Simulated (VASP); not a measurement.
# Pt3Rh (I4/mmm) in VASP: further runs

Pt3Rh is run at these levels: PBEsol; tasks: single point.

Everything below comes from runs of VASP 6.6.1. Logs are shortened: lines on timing, memory, paths and dates and some standing lists are left out, and cuts for length are marked.

## (1) The cell of the first run

The structure is tetragonal, space group I4/mmm (No. 139). The conventional cell has a = 3.912 Å, b = 3.912 Å, c = 7.857 Å, α = 90.00°, β = 90.00°, γ = 90.00°. Rh (site symmetry 4/mmm) has 12 Pt at 2.77 Å within 3.6 Å. Within 3.6 Å of Pt (site symmetry -4m2) lie 8 Pt at 2.77 Å and 4 Rh at 2.77 Å. Within 3.6 Å of Pt (site symmetry 4/mmm) lie 4 Rh at 2.77 Å and 8 Pt at 2.77 Å.

## (2) Single point, PBEsol, collinear spin, ferromagnetic start

Contents of INCAR:

```
SYSTEM = Pt3Rh
  PREC = Accurate
  ENCUT = 500
  EDIFF = 1E-6
  ISMEAR = 0
  SIGMA = 0.1
  LREAL = .False.
  LASPH = .True.
  NELM = 200
  ALGO = Normal
  ISIF = 2
  LWAVE = .False.
  LCHARG = .True.
  ISPIN = 2
  MAGMOM = 1 1 1 1
  LORBIT = 11
  LMAXMIX = 4
  GGA = PS
  LELF = .True.
  LVHAR = .True.
  NBANDS = 34
  GGA_COMPAT = .False.
```

Contents of KPOINTS:

```
regular mesh
0
Gamma
  6 6 6
  0 0 0
```

Contents of POSCAR:

```
Pt3Rh
1.0
   -1.9559950100      1.9559950100      3.9284657500
    1.9559950100     -1.9559950100      3.9284657500
    1.9559950100      1.9559950100     -3.9284657500
Rh Pt
1 3
Direct
    0.0000000000      0.0000000000      0.0000000000
    0.7500000000      0.2500000000      0.5000000000
    0.2500000000      0.7500000000      0.5000000000
    0.5000000000      0.5000000000      0.0000000000
```

Potentials or basis: VASP PAW PBE potentials, release 64 (Rh_pv, Pt).

On the command line:

```bash
> cat potpaw_PBE.64/Rh_pv/POTCAR potpaw_PBE.64/Pt/POTCAR > POTCAR
> mpirun -np 1 vasp_std > vasp.out
```

OUTCAR:

```text
SYSTEM = Pt3Rh
   PREC = Accurate
   ENCUT = 500
   EDIFF = 1E-6
   ISMEAR = 0
   LREAL = .False.
   LASPH = .True.
   NELM = 200
   ISIF = 2
   ISPIN = 2
   LORBIT = 11
   GGA = PS

 ion  position               nearest neighbor table
   1  0.000  0.000  0.000-   4 2.77   4 2.77   4 2.77   4 2.77   3 2.77   2 2.77   3 2.77   3 2.77
                             2 2.77   2 2.77   3 2.77   2 2.77
   2  0.750  0.250  0.500-   3 2.77   3 2.77   3 2.77   3 2.77   4 2.77   1 2.77   4 2.77   1 2.77
                             4 2.77   4 2.77   1 2.77   1 2.77
   3  0.250  0.750  0.500-   2 2.77   2 2.77   2 2.77   2 2.77   4 2.77   1 2.77   4 2.77   4 2.77
                             1 2.77   1 2.77   4 2.77   1 2.77
   4  0.500  0.500  0.000-   1 2.77   1 2.77   1 2.77   1 2.77   3 2.77   2 2.77   3 2.77   2 2.77
                             3 2.77   3 2.77   2 2.77   2 2.77

  LATTYP: Found a body centered tetragonal cell.
 ALAT       =     3.9119900200
 C/A-ratio  =     2.0084231963

  Lattice vectors:

 A1 = (  -1.9559950100,   1.9559950100,   3.9284657500)
 A2 = (   1.9559950100,  -1.9559950100,   3.9284657500)
 A3 = (   1.9559950100,   1.9559950100,  -3.9284657500)

Analysis of symmetry for initial positions (statically):
=====================================================================
 Subroutine PRICEL returns:
 Original cell was already a primitive cell.

 Routine SETGRP: Setting up the symmetry group for a
 body centered tetragonal supercell.

 Subroutine GETGRP returns: Found 16 space group operations
 (whereof 16 operations were pure point group operations)
 out of a pool of 16 trial point group operations.

The static configuration has the point symmetry D_4h.

Analysis of symmetry for dynamics (positions and initial velocities):
=====================================================================
 Subroutine PRICEL returns:
 Original cell was already a primitive cell.

 Routine SETGRP: Setting up the symmetry group for a
 body centered tetragonal supercell.

 Subroutine GETGRP returns: Found 16 space group operations
 (whereof 16 operations were pure point group operations)
 out of a pool of 16 trial point group operations.

The dynamic configuration has the point symmetry D_4h.

Analysis of structural, dynamic, and magnetic symmetry:
=====================================================================
 Subroutine PRICEL returns:
 Original cell was already a primitive cell.

 Routine SETGRP: Setting up the symmetry group for a
 body centered tetragonal supercell.

 Subroutine GETGRP returns: Found 16 space group operations
 (whereof 16 operations were pure point group operations)
 out of a pool of 16 trial point group operations.

The overall configuration has the point symmetry D_4h.

 Subroutine INISYM returns: Found 16 space group operations
 (whereof 16 operations are pure point group operations),
 and found     1 'primitive' translations

----------------------------------------------------------------------------------------

                                     Primitive cell

  volume of cell :      60.1199

  direct lattice vectors                    reciprocal lattice vectors
    -1.955995010  1.955995010  3.928465750     0.000000000  0.255624374  0.127276151
     1.955995010 -1.955995010  3.928465750     0.255624374  0.000000000  0.127276151
     1.955995010  1.955995010 -3.928465750     0.255624374  0.255624374  0.000000000

  length of vectors
     4.804651507  4.804651507  4.804651507     0.285557418  0.285557418  0.361507457

  position of ions in fractional coordinates (direct lattice)
     0.000000000  0.000000000  0.000000000
     0.750000000  0.250000000  0.500000000
     0.250000000  0.750000000  0.500000000
     0.500000000  0.500000000  0.000000000

  ion indices of the primitive-cell ions
   primitive index   ion index
                 1           1
                 2           2
                 3           3
                 4           4

----------------------------------------------------------------------------------------

 KPOINTS: regular mesh

Automatic generation of k-mesh.
 Grid dimensions read from file:
 generate k-points for:    6    6    6

 Generating k-lattice:

  Cartesian coordinates                     Fractional coordinates (reciprocal lattice)
     0.000000000  0.042604062  0.021212692     0.166666667  0.000000000  0.000000000
     0.042604062  0.000000000  0.021212692     0.000000000  0.166666667  0.000000000
     0.042604062  0.042604062  0.000000000     0.000000000  0.000000000  0.166666667

  Length of vectors
     0.047592903  0.047592903  0.060251243

  Shift w.r.t. Gamma in fractional coordinates (k-lattice)
     0.000000000  0.000000000  0.000000000

 Subroutine IBZKPT returns following result:
 ===========================================

 Found     30 irreducible k-points:

 Following reciprocal coordinates:
            Coordinates               Weight
  0.000000  0.000000  0.000000      1.000000
  0.166667  0.000000  0.000000      8.000000
  0.333333  0.000000  0.000000      8.000000
  0.500000  0.000000 -0.000000      4.000000
  0.166667  0.166667 -0.000000      8.000000
  0.333333  0.166667  0.000000     16.000000
[... 16 lines left out ...]
 -0.333333 -0.333333  0.166667      8.000000
 -0.166667 -0.333333  0.166667      8.000000
 [... further k-points ...]
   k-points           NKPTS =     30   k-points in BZ     NKDIM =     30   number of bands    NBANDS=     34
   number of dos      NEDOS =    301   number of ions     NIONS =      4
   total plane-waves  NPLWV =  46656
   dimension x,y,z NGX =    36 NGY =   36 NGZ =   36
   dimension x,y,z NGXF=    72 NGYF=   72 NGZF=   72
   ions per type =               1   3
   NGX,Y,Z   is equivalent  to a cutoff of  12.46, 12.46, 12.46 a.u.
   NGXF,Y,Z  is equivalent  to a cutoff of  24.91, 24.91, 24.91 a.u.
 SYSTEM =  Pt3Rh
   PREC   = accura    normal or accurate (medium, high low for compatibility)
   ISTART =      0    job   : 0-new  1-cont  2-samecut
   ICHARG =      2    charge: 1-file 2-atom 10-const
   ISPIN  =      2    spin polarized calculation?
   LNONCOLLINEAR =      F non collinear calculations
   LSORBIT =      F    spin-orbit coupling
   LASPH  =      T    aspherical Exc in radial PAW
   ENCUT  =  500.0 eV  36.75 Ry    6.06 a.u.   8.76  8.76  8.76*2*pi/ulx,y,z
   NELM   =    200;   NELMIN=  2; NELMDL= -5     # of ELM steps
   EDIFF  = 0.1E-05   stopping-criterion for ELM
   LREAL  =      F    real-space projection
   EDIFFG = 0.1E-04   stopping-criterion for IOM
   NSW    =      0    number of steps for IOM
   IBRION =     -1    ionic relax: 0-MD 1-quasi-New 2-CG
   NFREE  =      0    steps in history (QN), initial steepest desc. (CG)
   ISIF   =      2    stress and relaxation
   ISYM   =      2    0-nonsym 1-usesym 2-fastsym
   POTIM  = 0.5000    time-step for ionic-motion
   TEBEG  =    0.0;   TEEND  =   0.0 temperature during run
   PSTRESS=    0.0 pullay stress
   NELECT =      45.0000    total number of electrons
   NUPDOWN=      -1.0000    fix difference up-down
   EMIN   =  10.00;   EMAX   =-10.00  energy-range for DOS
   EFERMI =   0.00;   METHOD = LEGACY
   ISMEAR =     0;   SIGMA  =   0.10  broadening in eV -4-tet -1-fermi 0-gaus
   EFERMI_NEDOS =   21; number of points for ismear=-14 and -15
   IALGO  =     38    algorithm
   IMIX   =      4    mixing-type and parameters
     AMIX     =   0.40;   BMIX     =  1.00
     AMIX_MAG =   1.60;   BMIX_MAG =  1.00
  volume/ion in A,a.u.               =      15.03       101.43
  Fermi-wavevector in a.u.,A,eV,Ry     =   1.486413  2.808913 30.061037  2.209424
  Thomas-Fermi vector in A             =   2.599703
   LORBIT       =     11    0 simple, 1 ext, 2 COOP (PROOUT), +10 PAW based schemes
   GGA     = PS    functional components
   LHFCALC =     F    Hartree Fock is set to
   AEXX    =    0.0000 exact exchange contribution
   IVDW    =     0    specifies the selected vdW correction
   LEPSILON=     F    determine dielectric tensor
   LRPA    =     F    only Hartree local field effects (RPA)
 spin polarized calculation
 Gauss-broadening in eV      SIGMA  =   0.10
  energy-cutoff  :      500.00
  volume of cell :       60.12
 maximum number of plane-waves:      1542
   NGX = 17   NGY = 17   NGZ = 17

 number of electron      44.9999996 magnetization       0.0017255

 Free energy of the ion-electron system (eV)
  ---------------------------------------------------
  ext. energy  EPLUGINS =         0.00000000
  ---------------------------------------------------
  free energy    TOTEN  =       -29.05596831 eV

  energy without entropy =      -29.01171446  energy(sigma->0) =      -29.03384139

 E-fermi :  10.9609     XC(G=0): -13.6515

 val. band max:       10.9573093386   @ k =   0.5000   0.3333   0.0000
 cond. band min:      10.9700361430   @ k =  -0.1667  -0.1667   0.1667
 fundamental gap:      0.0127268043
 Fermi energy:        10.9609117875

 spin component 1

 k-point     1 :       0.0000    0.0000    0.0000
  band No.  band energies     occupation
      1     -35.4709      1.00000
      2     -35.4661      1.00000
      3     -35.4661      1.00000
      4       1.2210      1.00000
      5       4.1588      1.00000
      6       4.5493      1.00000
[... 877 lines left out ...]
     33      24.0169      0.00000
     34      24.0448      0.00000

 [... further k-points ...]

 spin component 2

 k-point     1 :       0.0000    0.0000    0.0000
  band No.  band energies     occupation
      1     -35.4702      1.00000
      2     -35.4656      1.00000
      3     -35.4656      1.00000
      4       1.2211      1.00000
      5       4.1589      1.00000
      6       4.5495      1.00000
[... 877 lines left out ...]
     33      24.0170      0.00000
     34      24.0449      0.00000

 [... further k-points ...]

------------------------ aborting loop because EDIFF is reached ----------------------------------------

  FORCE on cell =-STRESS in cart. coord.  units (eV):
  Direction    XX          YY          ZZ          XY          YZ          ZX
  --------------------------------------------------------------------------------------
  -------------------------------------------------------------------------------------
  Total       -2.6811801     -2.6811801     -2.8054728      0.0000000      0.0000000      0.0000000
  in kB      -71.4526140    -71.4526140    -74.7649767      0.0000000      0.0000000      0.0000000
  external PRESSURE =     -72.5567349 kB  Pullay stress =       0.0000000 kB

 VOLUME and BASIS-vectors are now :
 -----------------------------------------------------------------------------
  energy-cutoff  :      500.00
  volume of cell :       60.12
      direct lattice vectors                 reciprocal lattice vectors
    -1.955995010  1.955995010  3.928465750     0.000000000  0.255624374  0.127276151
     1.955995010 -1.955995010  3.928465750     0.255624374  0.000000000  0.127276151
     1.955995010  1.955995010 -3.928465750     0.255624374  0.255624374  0.000000000

 POSITION                                       TOTAL-FORCE (eV/Angst)
 -----------------------------------------------------------------------------------
      0.00000      0.00000      0.00000         0.000000      0.000000      0.000000
      0.00000      1.95600      1.96423        -0.000000      0.000000      0.000000
      1.95600      0.00000      1.96423         0.000000     -0.000000     -0.000000
      0.00000      0.00000      3.92847         0.000000      0.000000      0.000000
 -----------------------------------------------------------------------------------
    total drift:                               -0.000000      0.000000      0.000000

  FREE ENERGIE OF THE ION-ELECTRON SYSTEM (eV)
  ---------------------------------------------------
  free  energy   TOTEN  =       -29.0559683091 eV

  energy  without entropy=      -29.0117144617  energy(sigma->0) =      -29.03384139

 total charge

# of ion       s       p       d       tot
------------------------------------------
    1        0.340   6.262   7.065  13.667
    2        0.650   0.616   7.999   9.264
    3        0.650   0.616   7.999   9.264
    4        0.651   0.609   8.006   9.267
--------------------------------------------------
tot          2.291   8.103  31.069  41.462

 magnetization (x)

# of ion       s       p       d       tot
------------------------------------------
    1        0.000  -0.000   0.001   0.001
    2        0.000  -0.000   0.000   0.000
    3        0.000  -0.000   0.000   0.000
    4        0.000   0.000   0.000   0.000
--------------------------------------------------
tot          0.000  -0.000   0.002   0.002
```

It took 3.1 min on 1 thread of Oxide Virtual Turin-like, shared host; peak memory 0.26 GiB.

Results:

```yaml
Free_energy: -29.0560 eV
Pressure: -7.3 GPa
Net_moment: 0.00 μB per cell
Valence_electrons_inside_the_program's_atomic_spheres: Rh 13.67; Pt 9.26, 9.27 (each value once)
```

Stress tensor (GPa, compression positive):
```
-7.15  0.00  0.00
 0.00 -7.15  0.00
 0.00  0.00 -7.48
```

Caveat: the cell stands under tension; the PAW data sets were made with another functional, which shifts forces and pressure a little; spin-orbit coupling is left out, which moves the levels of the heavy elements.

## (3) Single point, PBEsol

Contents of INCAR:

```
ALGO = Normal
EDIFF = 1E-6
ENCUT = 500
GGA = PS
GGA_COMPAT = F
ISIF = 2
ISMEAR = 0
LASPH = T
LCHARG = F
LREAL = F
LWAVE = F
NBANDS = 30
NELM = 120
PREC = Accurate
SIGMA = 0.1
```

Contents of KPOINTS:

```
k-points
0
Gamma
  16 16 16
```

POSCAR is that of step 2.

Potentials or basis: VASP PAW PBE potentials, release 64 (Rh_pv, Pt).

On the command line:

```bash
> cat potpaw_PBE.64/Rh_pv/POTCAR potpaw_PBE.64/Pt/POTCAR > POTCAR
> mpirun -np 1 vasp_std > vasp.out
```

Run time: 18 min. Hardware: 1 thread of Oxide Virtual Turin-like, shared host; peak memory 0.56 GiB.

It converged, with:

| Item | Value |
| --- | --- |
| Free energy | -29.0594 eV |
| Pressure | -7.3 GPa |
| Band gap on the k mesh | zero (an odd number of electrons rules out a gap without spin polarisation) |

Stress tensor (GPa, compression positive):
```
-7.14  0.00  0.00
 0.00 -7.14  0.00
 0.00  0.00 -7.68
```

Levels at points of the mesh, in eV from the Fermi level:
```tsv
k point	band 21	band 22	band 23	band 24	band 25	band 26
(0.00, 0.00, 0.00)	0.47	0.56	0.56	0.70	1.96	7.21
(0.50, 0.00, 0.00)	-1.37	-0.47	-0.22	0.03	0.28	4.20
(0.50, 0.50, 0.00)	-0.15	0.08	0.13	0.15	0.24	1.92
(0.50, 0.50, 0.50)	0.19	0.47	0.55	0.55	0.69	2.04
```

Caveat: the cell stands under tension; the PAW data sets were made with another functional, which shifts forces and pressure a little; spin-orbit coupling is left out, which moves the levels of the heavy elements.
